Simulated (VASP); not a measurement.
# AgCl: band edges, masses and strain, part 2 of 2

Aim: the gap of AgCl, the masses at its band edges and their response to strain. The start is a computed cell from the Materials Project.

VASP 6.6.1, plane waves and PAW; the level of theory is named at each step.

So far, least gap on mesh and path (eV): step 3 (bands on a dense mesh, LDA) 0.304; step 5 (bands with spin-orbit coupling, LDA, spin-orbit coupling) 0.215; step 8 (bands on the mesh of the strain series, LDA) 0.304.

### Step 10. Bands of the strained cell, strain hydrostatic -0.5 %

The gap is read at the strained, relaxed geometry.

INCAR

```
SYSTEM = AgCl
PREC = Accurate
ENCUT = 400
EDIFF = 1E-06
NELM = 100
ISMEAR = 0
SIGMA = 0.02
LREAL = .FALSE.
ALGO = Normal
GGA = CA
NBANDS = 21
LASPH = .TRUE.
LORBIT = 11
LWAVE = .FALSE.
LCHARG = .FALSE.
KPAR = 4
ISIF = 2
```

POSCAR

```
AgCl
1.0
    3.4168031350      0.0000000000      0.0000000000
    0.0000000000      3.4168031350      0.0000000000
    0.0000000000      0.0000000000      3.4168031350
Ag Cl
1 1
Direct
    0.0000000000      0.0000000000      0.0000000000
    0.5000000000      0.5000000000      0.5000000000
```

KPOINTS

```
Automatic mesh
0
Gamma
8 8 8
0 0 0
```

KPOINTS_OPT

```
Line mode
16
Line-mode
Reciprocal
  0.00000000   0.00000000   0.00000000 GAMMA
  0.00000000   0.50000000   0.00000000 X

  0.00000000   0.50000000   0.00000000 X
  0.50000000   0.50000000   0.00000000 M

  0.50000000   0.50000000   0.00000000 M
  0.00000000   0.00000000   0.00000000 GAMMA

  0.00000000   0.00000000   0.00000000 GAMMA
  0.50000000   0.50000000   0.50000000 R

  0.50000000   0.50000000   0.50000000 R
  0.00000000   0.50000000   0.00000000 X

  0.50000000   0.50000000   0.00000000 M
  0.50000000   0.50000000   0.50000000 R
```

The projector-augmented-wave data sets are Ag and Cl (LDA family, release 64).

Command:

```
$ mpirun -np 4 vasp_std
```

Wall time 10 s (4 MPI ranks of Intel Xeon Platinum 8488C (Sapphire Rapids), shared host); peak memory 0.57 GiB.

This step gave:

| Quantity | Value |
| --- | --- |
| SCF cycles | 12 |
| bands | 21 |
| Fermi energy | 3.994 eV |
| pressure | -7.276 GPa |
| least gap on mesh and path | 0.3093 eV |
| least direct gap on mesh and path | 1.871 eV |

The electronic bands at the labelled points (eV, zero at the valence-band top; v1 is the highest filled band, c1 the lowest empty one):

| point | v4 | v3 | v2 | v1 | c1 | c2 | c3 | c4 |
| --- | --- | --- | --- | --- | --- | --- | --- | --- |
| Γ | -1.89 | -1.56 | -1.56 | -1.56 | 0.31 | 9.27 | 9.27 | 13.45 |
| 0.53 of the way | -1.94 | -1.86 | -0.53 | -0.53 | 2.46 | 8.25 | 9.23 | 11.06 |
| X | -1.84 | -1.50 | 0.00 | 0.00 | 4.64 | 5.38 | 9.20 | 9.80 |
| 0.53 of the way | -2.04 | -1.55 | -1.53 | -0.41 | 3.69 | 6.74 | 9.27 | 10.74 |
| M | -2.19 | -2.19 | -1.57 | -0.90 | 2.54 | 8.73 | 8.73 | 10.48 |
| 0.47 of the way | -2.06 | -1.71 | -1.61 | -0.42 | 3.68 | 7.36 | 9.33 | 10.81 |
| Γ | -1.89 | -1.56 | -1.56 | -1.56 | 0.31 | 9.27 | 9.27 | 13.45 |
| 0.47 of the way | -2.28 | -1.94 | -0.86 | -0.86 | 3.69 | 8.43 | 8.43 | 9.91 |
| R | -1.55 | -0.19 | -0.19 | -0.19 | 4.48 | 4.48 | 4.48 | 6.51 |
| 0.47 of the way | -2.02 | -1.82 | -1.33 | -0.17 | 3.79 | 6.52 | 6.64 | 11.78 |
| X | -1.84 | -1.50 | 0.00 | 0.00 | 4.64 | 5.38 | 9.20 | 9.80 |
| jump to M | -2.19 | -2.19 | -1.57 | -0.90 | 2.54 | 8.73 | 8.73 | 10.48 |
| 0.53 of the way | -1.56 | -1.14 | -1.14 | -0.36 | 3.13 | 6.17 | 6.17 | 9.89 |
| R | -1.55 | -0.19 | -0.19 | -0.19 | 4.48 | 4.48 | 4.48 | 6.51 |

Of the projections kept (Ag, Cl), the largest for each band there; the rest of the weight can lie on other orbitals:

| point | v4 | v3 | v2 | v1 | c1 | c2 | c3 | c4 |
| --- | --- | --- | --- | --- | --- | --- | --- | --- |
| Γ | Ag 1.00 | Cl 0.97 | Cl 0.97 | Cl 0.97 | Ag 0.73 | Ag 1.00 | Ag 1.00 | Ag 0.76 |
| X | Ag 1.00 | Ag 0.93 | Cl 0.60 | Cl 0.60 | Ag 0.70 | Ag 0.55 | - | Ag 1.00 |
| M | Ag 1.00 | Ag 1.00 | Ag 1.00 | Cl 1.00 | Ag 1.00 | Ag 0.56 | Ag 0.56 | Ag 0.71 |
| Γ | Ag 1.00 | Cl 0.97 | Cl 0.97 | Cl 0.97 | Ag 0.73 | Ag 1.00 | Ag 1.00 | Ag 0.76 |
| R | Ag 1.00 | Ag 0.64 | Ag 0.64 | Ag 0.64 | Ag 1.00 | Ag 1.00 | Ag 1.00 | Ag 1.00 |
| X | Ag 1.00 | Ag 0.93 | Cl 0.60 | Cl 0.60 | Ag 0.70 | Ag 0.55 | - | Ag 1.00 |

Between step 8 and this run (strain hydrostatic -0.5 %) the value for the least gap on mesh and path moves from 0.304 eV to 0.309 eV.

### Step 11. Strained cell, atoms relaxed, strain hydrostatic 0.5 %

Edit INCAR of step 10 so:

```diff
@@ -10,3 +10,3 @@
 GGA = CA
-NBANDS = 21
+NBANDS = 15
 LASPH = .TRUE.
@@ -16,2 +16,5 @@
 KPAR = 4
+IBRION = 2
+NSW = 30
 ISIF = 2
+EDIFFG = -0.003
```

POSCAR

```
AgCl
1.0
    3.4511428650      0.0000000000      0.0000000000
    0.0000000000      3.4511428650      0.0000000000
    0.0000000000      0.0000000000      3.4511428650
Ag Cl
1 1
Direct
    0.0000000000      0.0000000000      0.0000000000
    0.5000000000      0.5000000000      0.5000000000
```

KPOINTS is that of step 10.

Command:

```
$ mpirun -np 4 vasp_std
```

Elapsed: 3.6 s, on 4 MPI ranks; peak memory 0.5 GiB.

The forces vanish from the start, and no atom moves.

### Step 12. Bands of the strained cell, strain hydrostatic 0.5 %

Edit INCAR of step 11 so:

```diff
@@ -10,3 +10,3 @@
 GGA = CA
-NBANDS = 15
+NBANDS = 21
 LASPH = .TRUE.
@@ -16,5 +16,2 @@
 KPAR = 4
-IBRION = 2
-NSW = 30
 ISIF = 2
-EDIFFG = -0.003
```

POSCAR is that of step 11.

KPOINTS is that of step 11.

KPOINTS_OPT is that of step 10.

Command:

```
$ mpirun -np 4 vasp_std
```

Wall time 11 s (4 MPI ranks); peak memory 0.6 GiB; 40 s of CPU time.

The run ends at a pressure of -8.29 GPa.

### Step 13. Strained cell, atoms relaxed, strain along x -0.5 %

Edit INCAR of step 12 so:

```diff
@@ -10,3 +10,3 @@
 GGA = CA
-NBANDS = 21
+NBANDS = 15
 LASPH = .TRUE.
@@ -16,2 +16,5 @@
 KPAR = 4
+IBRION = 2
+NSW = 30
 ISIF = 2
+EDIFFG = -0.003
```

POSCAR

```
AgCl
1.0
    3.4168031350      0.0000000000      0.0000000000
    0.0000000000      3.4339730000      0.0000000000
    0.0000000000      0.0000000000      3.4339730000
Ag Cl
1 1
Direct
    0.0000000000      0.0000000000      0.0000000000
    0.5000000000      0.5000000000      0.5000000000
```

KPOINTS is that of step 12.

Command:

```
$ mpirun -np 4 vasp_std
```

Elapsed: 6.2 s, on 4 MPI ranks; peak memory 0.57 GiB.

The run keeps the 16 symmetry operations of its start, so it cannot find a distortion of lower symmetry.

The forces vanish from the start, and no atom moves.

### Step 14. Bands of the strained cell, strain along x -0.5 %

Edit INCAR of step 13 so:

```diff
@@ -10,3 +10,3 @@
 GGA = CA
-NBANDS = 15
+NBANDS = 21
 LASPH = .TRUE.
@@ -16,5 +16,2 @@
 KPAR = 4
-IBRION = 2
-NSW = 30
 ISIF = 2
-EDIFFG = -0.003
```

POSCAR is that of step 13.

KPOINTS is that of step 13.

KPOINTS_OPT

```
Line mode
16
Line-mode
Reciprocal
  0.00000000   0.00000000   0.00000000 GAMMA
  0.00000000   0.00000000   0.50000000 X

  0.00000000   0.00000000   0.50000000 X
  0.00000000   0.50000000   0.50000000 M

  0.00000000   0.50000000   0.50000000 M
  0.00000000   0.00000000   0.00000000 GAMMA

  0.00000000   0.00000000   0.00000000 GAMMA
  0.50000000   0.00000000   0.00000000 Z

  0.50000000   0.00000000   0.00000000 Z
  0.50000000   0.00000000   0.50000000 R

  0.50000000   0.00000000   0.50000000 R
  0.50000000   0.50000000   0.50000000 A

  0.50000000   0.50000000   0.50000000 A
  0.50000000   0.00000000   0.00000000 Z

  0.00000000   0.00000000   0.50000000 X
  0.50000000   0.00000000   0.50000000 R

  0.00000000   0.50000000   0.50000000 M
  0.50000000   0.50000000   0.50000000 A
```

Command:

```
$ mpirun -np 4 vasp_std
```

Run time: 16 s. Hardware: 4 MPI ranks; peak memory 0.7 GiB; 61 s of CPU time.

Within 0.02 Å the cell has space group Pm-3m; at a tight tolerance a small distortion makes it P4/mmm.

Electronic bands along the path, in eV, zero at the valence-band top; v1 is the highest filled band, c1 the lowest empty one:

| point | v4 | v3 | v2 | v1 | c1 | c2 | c3 | c4 |
| --- | --- | --- | --- | --- | --- | --- | --- | --- |
| Γ | -1.87 | -1.55 | -1.55 | -1.50 | 0.30 | 9.26 | 9.29 | 13.34 |
| 0.53 of the way | -1.92 | -1.84 | -0.53 | -0.51 | 2.44 | 8.20 | 9.26 | 10.99 |
| X | -1.82 | -1.50 | -0.01 | 0.00 | 4.64 | 5.32 | 9.23 | 9.74 |
| 0.47 of the way | -1.98 | -1.54 | -1.30 | -0.31 | 3.94 | 6.37 | 9.34 | 10.49 |
| M | -2.16 | -2.16 | -1.57 | -0.86 | 2.51 | 8.70 | 8.70 | 10.47 |
| 0.47 of the way | -2.03 | -1.69 | -1.60 | -0.41 | 3.64 | 7.33 | 9.27 | 10.78 |
| Γ | -1.87 | -1.55 | -1.55 | -1.50 | 0.30 | 9.26 | 9.29 | 13.34 |
| 0.53 of the way | -1.92 | -1.85 | -0.53 | -0.53 | 2.43 | 8.24 | 9.24 | 11.01 |
| Z | -1.82 | -1.48 | -0.01 | -0.01 | 4.61 | 5.34 | 9.22 | 9.77 |
| 0.53 of the way | -2.02 | -1.54 | -1.52 | -0.42 | 3.69 | 6.69 | 9.23 | 10.73 |
| R | -2.18 | -2.17 | -1.56 | -0.89 | 2.56 | 8.65 | 8.70 | 10.45 |
| 0.47 of the way | -1.55 | -1.32 | -1.32 | -0.42 | 2.99 | 6.55 | 6.57 | 10.53 |
| A | -1.54 | -0.21 | -0.20 | -0.20 | 4.50 | 4.51 | 4.51 | 6.46 |
| 0.47 of the way | -2.00 | -1.80 | -1.32 | -0.18 | 3.78 | 6.51 | 6.60 | 11.70 |
| Z | -1.82 | -1.48 | -0.01 | -0.01 | 4.61 | 5.34 | 9.22 | 9.77 |
| jump to X | -1.82 | -1.50 | -0.01 | 0.00 | 4.64 | 5.32 | 9.23 | 9.74 |
| 0.53 of the way | -2.02 | -1.55 | -1.52 | -0.41 | 3.69 | 6.72 | 9.22 | 10.77 |
| R | -2.18 | -2.17 | -1.56 | -0.89 | 2.56 | 8.65 | 8.70 | 10.45 |
| jump to M | -2.16 | -2.16 | -1.57 | -0.86 | 2.51 | 8.70 | 8.70 | 10.47 |
| 0.47 of the way | -1.56 | -1.31 | -1.31 | -0.42 | 2.95 | 6.58 | 6.58 | 10.58 |
| A | -1.54 | -0.21 | -0.20 | -0.20 | 4.50 | 4.51 | 4.51 | 6.46 |

Of the projections kept (Ag, Cl), the largest for each band there; the rest of the weight can lie on other orbitals:

| point | v4 | v3 | v2 | v1 | c1 | c2 | c3 | c4 |
| --- | --- | --- | --- | --- | --- | --- | --- | --- |
| Γ | Ag 1.00 | Cl 0.97 | Cl 0.97 | Cl 0.97 | Ag 0.73 | Ag 1.00 | Ag 1.00 | Ag 0.76 |
| X | Ag 1.00 | Ag 0.93 | Cl 0.60 | Cl 0.61 | Ag 0.70 | Ag 0.55 | - | Ag 1.00 |
| M | Ag 1.00 | Ag 1.00 | Ag 1.00 | Cl 1.00 | Ag 1.00 | Ag 0.55 | Ag 0.55 | Ag 0.70 |
| Γ | Ag 1.00 | Cl 0.97 | Cl 0.97 | Cl 0.97 | Ag 0.73 | Ag 1.00 | Ag 1.00 | Ag 0.76 |
| Z | Ag 1.00 | Ag 0.93 | Cl 0.60 | Cl 0.60 | Ag 0.70 | Ag 0.55 | - | Ag 1.00 |
| R | Ag 1.00 | Ag 1.00 | Ag 1.00 | Cl 1.00 | Ag 1.00 | Ag 0.56 | Ag 0.56 | Ag 0.71 |

Between step 8 and this run (strain along x -0.5 %) the value for the least gap on mesh and path moves from 0.304 eV to 0.299 eV.

### Step 15. Strained cell, atoms relaxed, strain along x 0.5 %

Edit INCAR of step 14 so:

```diff
@@ -10,3 +10,3 @@
 GGA = CA
-NBANDS = 21
+NBANDS = 15
 LASPH = .TRUE.
@@ -16,2 +16,5 @@
 KPAR = 4
+IBRION = 2
+NSW = 30
 ISIF = 2
+EDIFFG = -0.003
```

Edit POSCAR of step 14 so:

```diff
@@ -2,3 +2,3 @@
 1.0
-    3.4168031350      0.0000000000      0.0000000000
+    3.4511428650      0.0000000000      0.0000000000
     0.0000000000      3.4339730000      0.0000000000
```

KPOINTS is that of step 14.

Command:

```
$ mpirun -np 4 vasp_std
```

Elapsed: 7 s, on 4 MPI ranks; peak memory 0.56 GiB.

The forces vanish from the start, and no atom moves.

### Step 16. Bands of the strained cell, strain along x 0.5 %

Edit INCAR of step 15 so:

```diff
@@ -10,3 +10,3 @@
 GGA = CA
-NBANDS = 15
+NBANDS = 21
 LASPH = .TRUE.
@@ -16,5 +16,2 @@
 KPAR = 4
-IBRION = 2
-NSW = 30
 ISIF = 2
-EDIFFG = -0.003
```

POSCAR is that of step 15.

KPOINTS is that of step 15.

KPOINTS_OPT is that of step 14.

Command:

```
$ mpirun -np 4 vasp_std
```

Elapsed: 13 s, on 4 MPI ranks; peak memory 0.69 GiB; 48 s of CPU time.

The run ends at a pressure of -7.98 GPa.

### Step 17. Deformation of the gap

This step: gap under strain, LDA; plane waves and PAW (VASP 6.6.1).

The slopes are differences of the gaps above.

No new run; the numbers come from the runs before.

Linear strain along the axis, or along all three; slopes differ where strain splits an edge or moves it to another point. Gap under strain:

| strain | gap at -0.5 % (eV) | gap unstrained (eV) | gap at +0.5 % (eV) | slope under compression (eV per unit strain) | slope under tension (eV per unit strain) |
| --- | --- | --- | --- | --- | --- |
| hydrostatic | 0.3093 | 0.3043 | 0.3001 | -1 | -0.84 |
| along x | 0.2989 | 0.3043 | 0.298 | 1.08 | -1.26 |

### Step 18. Orbitals for bands with HSE06

This step: PBE; plane waves and PAW (Ag, Cl) (VASP 6.6.1).

The hybrid starts from PBE orbitals, which saves many expensive cycles.

INCAR

```
SYSTEM = AgCl
PREC = Accurate
ENCUT = 400
EDIFF = 1E-05
NELM = 100
ISMEAR = 0
SIGMA = 0.02
LREAL = .FALSE.
ALGO = Normal
GGA = PE
NBANDS = 15
LASPH = .TRUE.
LORBIT = 11
LWAVE = .TRUE.
LCHARG = .FALSE.
KPAR = 4
```

Edit POSCAR of step 16 so:

```diff
@@ -2,3 +2,3 @@
 1.0
-    3.4511428650      0.0000000000      0.0000000000
+    3.4339730000      0.0000000000      0.0000000000
     0.0000000000      3.4339730000      0.0000000000
```

KPOINTS

```
Automatic mesh
0
Gamma
4 4 4
0 0 0
```

Command:

```
$ mpirun -np 4 vasp_std
```

It took 3.6 s on 4 MPI ranks; peak memory 0.51 GiB; 12 s of CPU time.

The PAW data sets were made with LDA, a small mismatch for this functional.

A gap read on the k-mesh alone can miss the band edges.

This step gave:

* SCF cycles: 11
* bands: 15
* irreducible k-points: 10
* symmetry operations: 48
* free energy (TOTEN): -5.090 eV
* Fermi energy: 4.117 eV
* pressure: -0.3514 GPa
* gap on the k-mesh: 0.5733 eV
* least direct gap on the k-mesh: 2.058 eV

At this level the gap is 0.57 eV on the k-mesh of the self-consistent run, which can miss the band edges.

### Step 19. Bands with HSE06

This step: HSE06; plane waves and PAW (Ag, Cl) (VASP 6.6.1).

A quarter of screened exact exchange corrects much of the semilocal gap error; its cost forces a coarser mesh.

INCAR

```
SYSTEM = AgCl
PREC = Accurate
ENCUT = 400
EDIFF = 1E-06
NELM = 100
ISMEAR = 0
SIGMA = 0.02
LREAL = .FALSE.
ALGO = Normal
LHFCALC = .TRUE.
AEXX = 0.25
GGA = PE
HFSCREEN = 0.2
LASPH = .TRUE.
NBANDS = 15
PRECFOCK = Fast
LORBIT = 11
LWAVE = .FALSE.
LCHARG = .FALSE.
KPAR = 4
ISIF = 2
```

POSCAR is that of step 18.

KPOINTS is that of step 18.

KPOINTS_OPT

```
Line mode
8
Line-mode
Reciprocal
  0.00000000   0.00000000   0.00000000 GAMMA
  0.00000000   0.50000000   0.00000000 X

  0.00000000   0.50000000   0.00000000 X
  0.50000000   0.50000000   0.00000000 M

  0.50000000   0.50000000   0.00000000 M
  0.00000000   0.00000000   0.00000000 GAMMA

  0.00000000   0.00000000   0.00000000 GAMMA
  0.50000000   0.50000000   0.50000000 R

  0.50000000   0.50000000   0.50000000 R
  0.00000000   0.50000000   0.00000000 X

  0.50000000   0.50000000   0.00000000 M
  0.50000000   0.50000000   0.50000000 R
```

The WAVECAR or CHGCAR of an earlier step is read.

Command:

```
$ mpirun -np 4 vasp_std
```

Wall time 2.5 min (4 MPI ranks); peak memory 0.95 GiB; 9.8 min of CPU time.

The k-mesh is coarse for exact exchange; levels may shift by about 0.1 eV on a finer one.

Numbers from this step:

```yaml
scf_cycles: 7
free_energy_toten: -6.371 eV
fermi_energy: 3.131 eV
pressure: -0.7857 GPa
least_gap_on_mesh_and_path: 2.021 eV
least_direct_gap_on_mesh_and_path: 3.467 eV
valence_top_at_k: 0, 0.5, 0
```

Electronic bands along the path, in eV, zero at the valence-band top; v1 is the highest filled band, c1 the lowest empty one:

| point | v4 | v3 | v2 | v1 | c1 | c2 | c3 | c4 |
| --- | --- | --- | --- | --- | --- | --- | --- | --- |
| Γ | -2.33 | -1.45 | -1.45 | -1.45 | 2.02 | 10.88 | 10.88 | 15.63 |
| 0.57 of the way | -2.30 | -2.12 | -0.46 | -0.46 | 4.31 | 9.85 | 10.88 | 12.80 |
| X | -2.28 | -1.83 | 0.00 | 0.00 | 6.35 | 7.30 | 10.89 | 11.67 |
| 0.43 of the way | -2.42 | -1.88 | -1.26 | -0.25 | 5.98 | 7.90 | 11.36 | 12.07 |
| M | -2.62 | -2.62 | -1.97 | -0.78 | 4.27 | 10.67 | 10.67 | 12.14 |
| 0.43 of the way | -2.51 | -1.94 | -1.85 | -0.41 | 5.46 | 8.96 | 11.14 | 12.69 |
| Γ | -2.33 | -1.45 | -1.45 | -1.45 | 2.02 | 10.88 | 10.88 | 15.63 |
| 0.43 of the way | -2.70 | -2.15 | -1.03 | -1.03 | 5.29 | 10.57 | 10.57 | 11.71 |
| R | -1.95 | -0.33 | -0.33 | -0.33 | 6.18 | 6.18 | 6.18 | 8.78 |
| 0.57 of the way | -2.47 | -2.21 | -1.74 | -0.22 | 5.81 | 8.44 | 9.09 | 13.29 |
| X | -2.28 | -1.83 | 0.00 | 0.00 | 6.35 | 7.30 | 10.89 | 11.67 |
| jump to M | -2.62 | -2.62 | -1.97 | -0.78 | 4.27 | 10.67 | 10.67 | 12.14 |
| 0.43 of the way | -1.96 | -1.64 | -1.64 | -0.51 | 4.67 | 8.58 | 8.58 | 13.20 |
| R | -1.95 | -0.33 | -0.33 | -0.33 | 6.18 | 6.18 | 6.18 | 8.78 |

Of the projections kept (Ag, Cl), the largest for each band there; the rest of the weight can lie on other orbitals:

| point | v4 | v3 | v2 | v1 | c1 | c2 | c3 | c4 |
| --- | --- | --- | --- | --- | --- | --- | --- | --- |
| Γ | Ag 1.00 | Cl 0.97 | Cl 0.97 | Cl 0.97 | Ag 0.75 | Ag 1.00 | Ag 1.00 | Ag 0.76 |
| X | Ag 1.00 | Ag 0.91 | Cl 0.67 | Cl 0.67 | Ag 0.70 | Ag 0.61 | - | Ag 1.00 |
| M | Ag 1.00 | Ag 1.00 | Ag 1.00 | Cl 1.00 | Ag 1.00 | Ag 0.57 | Ag 0.57 | Ag 0.68 |
| Γ | Ag 1.00 | Cl 0.97 | Cl 0.97 | Cl 0.97 | Ag 0.75 | Ag 1.00 | Ag 1.00 | Ag 0.76 |
| R | Ag 1.00 | Ag 0.60 | Ag 0.60 | Ag 0.60 | Ag 1.00 | Ag 1.00 | Ag 1.00 | Ag 1.00 |
| X | Ag 1.00 | Ag 0.91 | Cl 0.67 | Cl 0.67 | Ag 0.70 | Ag 0.61 | - | Ag 1.00 |

At this level the gap is 2.02 eV.

### Step 20. Results

| Item | Value |
| --- | --- |
| gap, LDA | 0.304 eV |
| gap with spin-orbit coupling | 0.215 eV |
| gap, HSE06 without spin-orbit coupling | 2.02 eV |
| electron masses, over edge bands and x, y, z, with spin-orbit coupling | 0.18 to 0.18 electron masses |
| hole masses, over edge bands and x, y, z, with spin-orbit coupling | 0.57 to 1.2 electron masses |
| mean electronic dielectric constant | 6.22 |

In words: In this Pm-3m structure, which need not be the stable phase, the LDA gap is 0.30 eV and indirect; the smallest direct gap is 1.82 eV. Spin-orbit coupling changes the gap by -0.09 eV. HSE06, on a coarser mesh, gives 2.02 eV, 1.72 eV more. The two step lengths give masses within 3 % of each other, so the edges are near parabolic along x, y and z; other directions were not tested. The strain series leaves spin-orbit coupling out, which changes how the degenerate top splits under uniaxial strain, so those slopes would differ with it. Stretching all axes by 0.5 % moves the gap by -4 meV. Where a small direct gap sets a mass, a semilocal functional that makes the gap too small makes the mass too light; phonons, excitons and temperature are left out.

[Lines on the potential files, build, host, timing and source positions are cut from VASP's logs without a mark.]

[Logs are printed without paths, hosts, clocks, repeated set-up lines and the standing remarks that a program may print on its own settings, such as how far it seeks lower states.]

[Hosts, paths, dates, database ids (printed as entryN), source tags and the programs' standing remarks are cut or masked in the printed files.]

[In band tables of VASP the shares of atoms and orbitals are scaled to a sum of 1 inside the atoms' spheres.]
